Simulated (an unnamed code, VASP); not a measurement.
# Sn in two plane-wave programs, part 2 of 2

Wanted: the spread between two codes on one cell, functional and k mesh. The cell is taken from a series of runs on this material, whose earlier steps may have relaxed, scaled, displaced or heated it; both programs get it as it stands.

VASP 6.6.1 and the unnamed code.

So far: Starting point; VASP: zone-centre phonons, PBEsol.

### 2. VASP: zone-centre phonons, PBEsol (continued)

Level of this step: PBEsol; plane waves and PAW (Sn_d) (VASP).

Numbers of over 12 decimals in the logs are rounded to 6 here.

From OUTCAR (step 2):

```text
ion  position               nearest neighbor table
   1  0.500  0.500  0.500-   2 2.82   2 2.82   2 2.82   2 2.82
   2  0.750  0.750  0.750-   1 2.82   1 2.82   1 2.82   1 2.82

  LATTYP: Found a body centered tetragonal cell.
 ALAT       =     4.6895674872
 C/A-ratio  =     1.3386652484

 Subroutine GETGRP returns: Found  4 space group operations
 (whereof  2 operations were pure point group operations)

The static configuration has the point symmetry C_1h.
 The point group associated with its full space group is C_2h.

   k-points           NKPTS =   1728   k-points in BZ     NKDIM =   1728   number of bands    NBANDS=     20

   dimension x,y,z NGX =    36 NGY =   36 NGZ =   36
   dimension x,y,z NGXF=    72 NGYF=   72 NGZF=   72

   ENCUT  =  500.0 eV  36.75 Ry    6.06 a.u.   8.32  8.32  8.55*2*pi/ulx,y,z

   NELECT =      28.0000    total number of electrons

 k-points in reciprocal lattice and weights: Points of the shifted mesh
   0.04166667  0.04166667  0.04166667       0.001
   0.04166667  0.04166667  0.12500000       0.001
   0.04166667  0.04166667  0.20833333       0.001
   0.04166667  0.04166667  0.29166667       0.001
   0.04166667  0.04166667  0.37500000       0.001
   0.04166667  0.04166667  0.45833333       0.001
   0.04166667  0.04166667  0.54166667       0.001
   0.04166667  0.04166667  0.62500000       0.001
   0.04166667  0.04166667  0.70833333       0.001
[...]
0.95833333  0.95833333  0.87500000       0.001
   0.95833333  0.95833333  0.95833333       0.001

 average (electrostatic) potential at core
       1-101.4125       2-101.4125

  Total       -0.0308697     -0.0308697      0.6348964     -0.0266857     -0.0192148     -0.0192148
  in kB       -0.7164784     -0.7164784     14.7357785     -0.6193678     -0.4459712     -0.4459706
  external PRESSURE =       4.4342739 kB  Pullay stress =       0.0000000 kB

  energy-cutoff  :      500.00
  volume of cell :       69.03
      direct lattice vectors                 reciprocal lattice vectors
     0.000000000  3.316024971  3.138880513    -0.150782942  0.150782942  0.159292460
     3.316024971  0.000000000  3.138880513     0.150782942 -0.150782942  0.159292460
     3.316024971  3.316024971  0.000000000     0.150782942  0.150782942 -0.159292460

 POSITION                                       TOTAL-FORCE (eV/Angst)
 -----------------------------------------------------------------------------------
      3.31557      3.31557      3.13808        -0.000370     -0.000370     -0.000016
      4.97450      4.97450      4.70912         0.000370      0.000370      0.000016
 -----------------------------------------------------------------------------------
    total drift:                                0.000000      0.000000      0.000000

 Eigenvectors and eigenvalues of the dynamical matrix
 ----------------------------------------------------

   1 f  =    5.574730 THz    35.027059 2PiTHz  185.952964 cm-1    23.055219 meV
             X         Y         Z           dx          dy          dz
      3.315566  3.315566  3.138082     0.099057    0.099057    0.693091
      4.974497  4.974497  4.709119    -0.099057   -0.099057   -0.693091

   2 f  =    5.551130 THz    34.878781 2PiTHz  185.165781 cm-1    22.957621 meV
             X         Y         Z           dx          dy          dz
      3.315566  3.315566  3.138082     0.490089    0.490089   -0.140088
      4.974497  4.974497  4.709119    -0.490089   -0.490089    0.140088

   3 f  =    5.545282 THz    34.842033 2PiTHz  184.970692 cm-1    22.933433 meV
             X         Y         Z           dx          dy          dz
      3.315566  3.315566  3.138082    -0.500000    0.500000    0.000000
      4.974497  4.974497  4.709119     0.500000   -0.500000   -0.000000

   4 f  =    0.000000 THz     0.000001 2PiTHz    0.000003 cm-1     0.000000 meV
             X         Y         Z           dx          dy          dz
      3.315566  3.315566  3.138082    -0.117796   -0.595963   -0.361874
      4.974497  4.974497  4.709119    -0.117796   -0.595963   -0.361874

   5 f  =    0.000000 THz     0.000000 2PiTHz    0.000000 cm-1     0.000000 meV
             X         Y         Z           dx          dy          dz
      3.315566  3.315566  3.138082    -0.208337   -0.320149    0.595064
      4.974497  4.974497  4.709119    -0.208337   -0.320149    0.595064

   6 f/i=    0.000000 THz     0.000000 2PiTHz    0.000002 cm-1     0.000000 meV
             X         Y         Z           dx          dy          dz
      3.315566  3.315566  3.138082    -0.665372    0.205751   -0.122257
      4.974497  4.974497  4.709119    -0.665372    0.205751   -0.122257

 ELASTIC MODULI CONTR FROM IONIC RELAXATION (kBar)
 Direction    XX          YY          ZZ          XY          YZ          ZX
 --------------------------------------------------------------------------------
 XX          -0.4603     -0.0952      0.2511     -1.6750      2.0316     10.1343
 YY          -0.0952     -0.4603      0.2511      0.1592     10.4696     -0.1562
 ZZ           0.2511      0.2511     -0.2492      2.9850     -5.7505     -4.1583
 XY          -1.6750      0.1592      2.9850   -245.2787      6.1602      2.9009
 YZ           2.0316     10.4696     -5.7505      6.1602   -238.6198      8.2012
 ZX          10.1343     -0.1562     -4.1583      2.9009      8.2012   -240.2354
 --------------------------------------------------------------------------------
```

The PAW data sets were made with PBE, which is usual practice but a small mismatch for other functionals.

### 3. The unnamed code: zone-centre phonons, PBEsol

The unnamed code runs on its PAW soft_1 files.

The same cell, functional, mesh and smearing now go to the unnamed code, which takes its cutoff from its data sets.

input.yaml

```yaml
crystal:
  lattice:
    - [0.0, 3.316024971, 3.1388805126]
    - [3.316024971, 0.0, 3.1388805126]
    - [3.316024971, 3.316024971, 0.0]
  atoms:
    - { symbol: Sn, position: [0.4998728561, 0.4998728561, 0.4999886174] }
    - { symbol: Sn, position: [0.7501271439, 0.7501271439, 0.7500113826] }
kpoints:
  mp_grid: { grid: [12, 12, 12], shift: [0.5, 0.5, 0.5] }
hamiltonian:
  xc: pbesol
  pseudopotentials: { kind: paw, paw: { folder: soft_1 }, xc_functional: pbe }
scf:
  occupations: { method: gaussian, width: 0.015 }
output:
  eigenvalues: true
phonons:
  method: dfpt
```

On the command line:

```console
dft run input.yaml --threads 4 --pin off --max-ram 10240MiB --backend cpu --events-out ev --progress --plain --runs-dir out
```

The log of the run:

```text
Engine: dft, aarch64-unknown-linux-gnu
Pseudopotentials: kind: paw
Pseudopotential: Sn, paw, valence charge 14, recommended cutoff 420 eV (normal), soft_1/Sn.paw
Functional definition: PBEsol
  exchange = pbesol_x
  correlation = pbesol_c
Crystal: 2 atoms, lattice volume = 69.030 Å³
Basis set: ecut = 420 eV, 1355 PW (Γ), exchange–correlation on 64×64×64 points (8 copies of the dense FFT grid, shifted against one another)
Bands: 18, of which v1, the nominal top of the filled ones, is band 14 counted from 1 (13 counted from 0)
Symmetry: 4 space group operations
k-points: 864 of 1728 (irreducible under 1 space group operation, time reversal used)
Non-local potential: Sn, projectors of the file, l = 0: 2, l = 1: 2, l = 2: 2, l = 3: 1
PAW form: soft (Blöchl's): semilocal exchange-correlation on the pseudo side does not see the compensation charge
PAW frozen core: Sn, regenerated for the run's functional, and the local potential with it (the file was generated under x = pbe(κ = 0.804, μ = 0.219515), c = pbe(β = 0.066725))
PAW one-centre angular grid: Sn, 590 points (default); XC on 64 Gauss nodes
Initial density: superposition of atomic densities (chi_scale 0.1, normalization cell)
Initial wavefunctions: pseudopotential atomic-orbital guess
Functional: x = pbesol(κ = 0.804, μ = 0.123457), c = pbesol(β = 0.046)
SCF iter   1: F=—  HF=-11899.703473 eV  |F-HF|=—  |Δ(HF+E_count)|=         —  Δρ=2.15e-2  dr2=3.36e-1  ethr=3.10e-3  ⟨swp⟩=6.0  Hψ=86200  notcnv=0
preconditioner: auto → Kerker (q_TF=auto, 2.347 Å⁻¹)  [metal: Δε(μ)=0.011 eV  Ē_g=19.907 eV  σ=0.015 eV  W_gap=0.36  n_scr=14 (ndim 8)  ℏωp=23.6 eV  f_vac=0.007  D(μ)=0.31/eV (n_scr^D=0)]
SCF iter   2: F=—  HF=-11899.662381 eV  |F-HF|=—  |Δ(HF+E_count)|=   4.11e-2  Δρ=1.40e-2  dr2=1.61e-1  ethr=1.20e-3  ⟨swp⟩=2.0  Hψ=25327  notcnv=0
preconditioner: auto → none  [insulator: Δε(μ)=0.031 eV  Ē_g=20.031 eV  σ=0.015 eV  W_gap=0.60  n_scr=14 (ndim 8)  ℏωp=23.6 eV  f_vac=0.008  D(μ)=0.24/eV (n_scr^D=0)  ε∞_Penn≈2.4]
SCF iter   3: F=—  HF=-11899.633611 eV  |F-HF|=—  |Δ(HF+E_count)|=   2.88e-2  Δρ=2.48e-3  dr2=4.38e-3  ethr=5.75e-4  ⟨swp⟩=2.0  Hψ=22467  notcnv=0
SCF iter   4: F=—  HF=-11899.632418 eV  |F-HF|=—  |Δ(HF+E_count)|=   1.19e-3  Δρ=6.13e-4  dr2=2.31e-4  ethr=1.56e-5  ⟨swp⟩=2.8  Hψ=32280  notcnv=0
SCF iter   5: F=—  HF=-11899.632654 eV  |F-HF|=—  |Δ(HF+E_count)|=   2.37e-4  Δρ=1.05e-4  dr2=9.72e-6  ethr=8.27e-7  ⟨swp⟩=2.0  Hψ=31009  notcnv=0
SCF iter   6: F=—  HF=-11899.632660 eV  |F-HF|=—  |Δ(HF+E_count)|=   5.33e-6  Δρ=2.26e-5  dr2=3.50e-7  ethr=3.47e-8  ⟨swp⟩=3.0  Hψ=27649  notcnv=0
SCF iter   7: F=—  HF=-11899.632660 eV  |F-HF|=—  |Δ(HF+E_count)|=   3.01e-7  Δρ=6.54e-6  dr2=4.17e-8  ethr=1.25e-9  ⟨swp⟩=2.0  Hψ=27649  notcnv=0
SCF iter   8: F=—  HF=-11899.632660 eV  |F-HF|=—  |Δ(HF+E_count)|=   1.13e-8  Δρ=3.89e-7  dr2=7.01e-11  ethr=1.49e-10  ⟨swp⟩=2.0  Hψ=27609  notcnv=0
SCF iter   9: F=-11899.632660 eV  HF=-11899.632660 eV  |F-HF|=0.00e0  |Δ(HF+E_count)|=  6.18e-11  Δρ=6.85e-8  dr2=2.40e-12  ethr=1.00e-12  ⟨swp⟩=7.5  Hψ=74198  notcnv=0
SCF 1 converged in 9 iterations: F = -11899.632660 eV  dr2 = 2.40e-12
  greatest PAW one-centre occupation: 0.991 electrons in one spin orbital (limit 2), on the Sn atom at site 1 (counted from 0), in its partial waves of l = 2
DFPT response loops at Γ: preconditioner auto → Kerker (q_TF=auto, 2.347 Å⁻¹) (partly filled bands, converged f_vac=0.083); β = 1.00, the filter's whole step (`scf.mixing.beta` (0.50) is not read by the response loops under this deck's `scf.mixing.preconditioner`; to damp them name `kerker` or `kerker_dos`, under which they read `scf.mixing.beta`, and type it under 1.00, their step now; both keys bind the ground state too); Broyden in place of MSR1
SCF converged after 9 iterations
Free energy (F): -11899.632660 eV
Harris-Foulkes:  -11899.632660 eV  (|F-HF|=0.00e0)
Internal energy: -11899.632637 eV  (E = F + TS)
E sigma→0 (E₀):  -11899.632648 eV
Entropy (-TS):   -0.000023 eV (-0.012 meV/atom)
Fermi energy:    7.650555 eV
--- Per-component energies (eV) ---
  E_band       = -252.795663
  E_kinetic    = 337.076666
  E_local      = -2632.561880  (includes V_loc(G=0)·N_el)
  E_nonlocal   = 293.858245
  E_hartree    = 1278.967639
  E_xc         = -249.054993
  E_vxc        = -160.431686  (∫ρ·V_xc dr)
  E_paw        = -8592.675380  (= ΣΔE_a)
  E_vpaw       = -648.672817  (= ΣTr[D̂ρ^β])
  E_aug_tail   = 0.000576  (compensation charges beyond the density's cutoff)
  E_ewald      = -2335.813190
  E_core_change = 0.569679  (= ΣΔE_core)
  E_smearing   = -0.000023  (= −TS)
  E_closure    = 0.000000  (closes the sum)
  Σ components = -11899.632660   (vs F -11899.632660, Δ=0.00e0)
--- Band table (eV; the first three rows and the last of 864) ---
  k-point 0: bands = [... 10 lower, -2.9409, 6.5271, 7.5302, 7.6725, 7.9582, 9.6544, 9.8828, 9.8975]
  k-point 1: bands = [... 10 lower, -2.8544, 5.6731, 7.4401, 7.4499, 8.2157, 9.9751, 10.0839, 10.1838]
  k-point 2: bands = [... 10 lower, -2.6380, 4.5102, 7.0432, 7.1629, 8.2241, 10.2885, 10.5168, 11.0656]
  k-point 863: bands = [... 10 lower, -1.3402, 1.3248, 6.1443, 6.6065, 7.7143, 10.6691, 11.0017, 13.2421]
--- Phonons (Γ-DFPT): 2 representative perturbations + reference, on 864 of 1728 k-points (Σ response iterations 6) ---
  k mesh reduced under 1 symmetry operation, with k and −k counted as one. Each operation leaves every solved perturbation unchanged. A smaller set is not used because it would not reduce the number of displacements times k-points to solve
  ASR residual: 7.452e-5 → 0.000e0 eV/Å²; symmetrization residual: 3.676e-6 eV/Å²
  ASR residual per site (eV/Å²): 7.45e-5 7.45e-5
  Γ frequencies (cm⁻¹): 0.00 0.00 0.00 186.02 186.16 186.95
  non-analytic LO–TO correction: not included (Born effective charges unavailable; polar crystals: no LO–TO splitting at Γ)
```

Run time: 55 s. Hardware: 4 threads of Arm Neoverse V2, shared host; peak memory 2.9 GiB.

### 4. Differences

Known differences besides the potentials themselves: the cutoff is 420 eV in the unnamed code and 500 eV in VASP; the unnamed code makes its cores anew for this functional, VASP keeps those of its PBE data sets. Total energies have different zeros and are not compared.

The two programs side by side:

```csv
quantity,unnamed code,VASP,difference
optical mode 1 (cm⁻¹),186.0,185.0,+0.57 %
optical mode 2 (cm⁻¹),186.2,185.2,+0.54 %
optical mode 3 (cm⁻¹),186.9,186.0,+0.54 %
```

Modes are paired by rising frequency, not by their patterns, so a pair may set unlike modes beside each other; they are those without the splitting of longitudinal modes.

### 5. Summary of results

```
r.m.s. difference of the optical zone-centre modes, each program's sorted by frequency (zone-centre phonons, PBEsol) : 1.0 cm⁻¹
difference in optical mode 1 (zone-centre phonons, PBEsol)                                                           : +0.6 %
```

In words: The r.m.s. difference of the optical zone-centre modes, each program's sorted by frequency is 1.0 cm⁻¹ (zone-centre phonons, PBEsol). Among the rows given in per cent, the largest difference of the zone-centre phonons, PBEsol pair is in optical mode 1, +0.6 %. How closely two codes agree says nothing of how well the functional describes the real material.

[Lines on the potential files, build, host, timing and source positions are cut from VASP's logs without a mark.]

[Logs are printed without paths, hosts, clocks, repeated set-up lines and the standing remarks that a program may print on its own settings, such as how far it seeks lower states.]

[Hosts, paths, dates, database ids (printed as entryN), source tags and the programs' standing remarks are cut or masked in the printed files.]

[VASP runs that did not converge can be left out without a line of their own.]
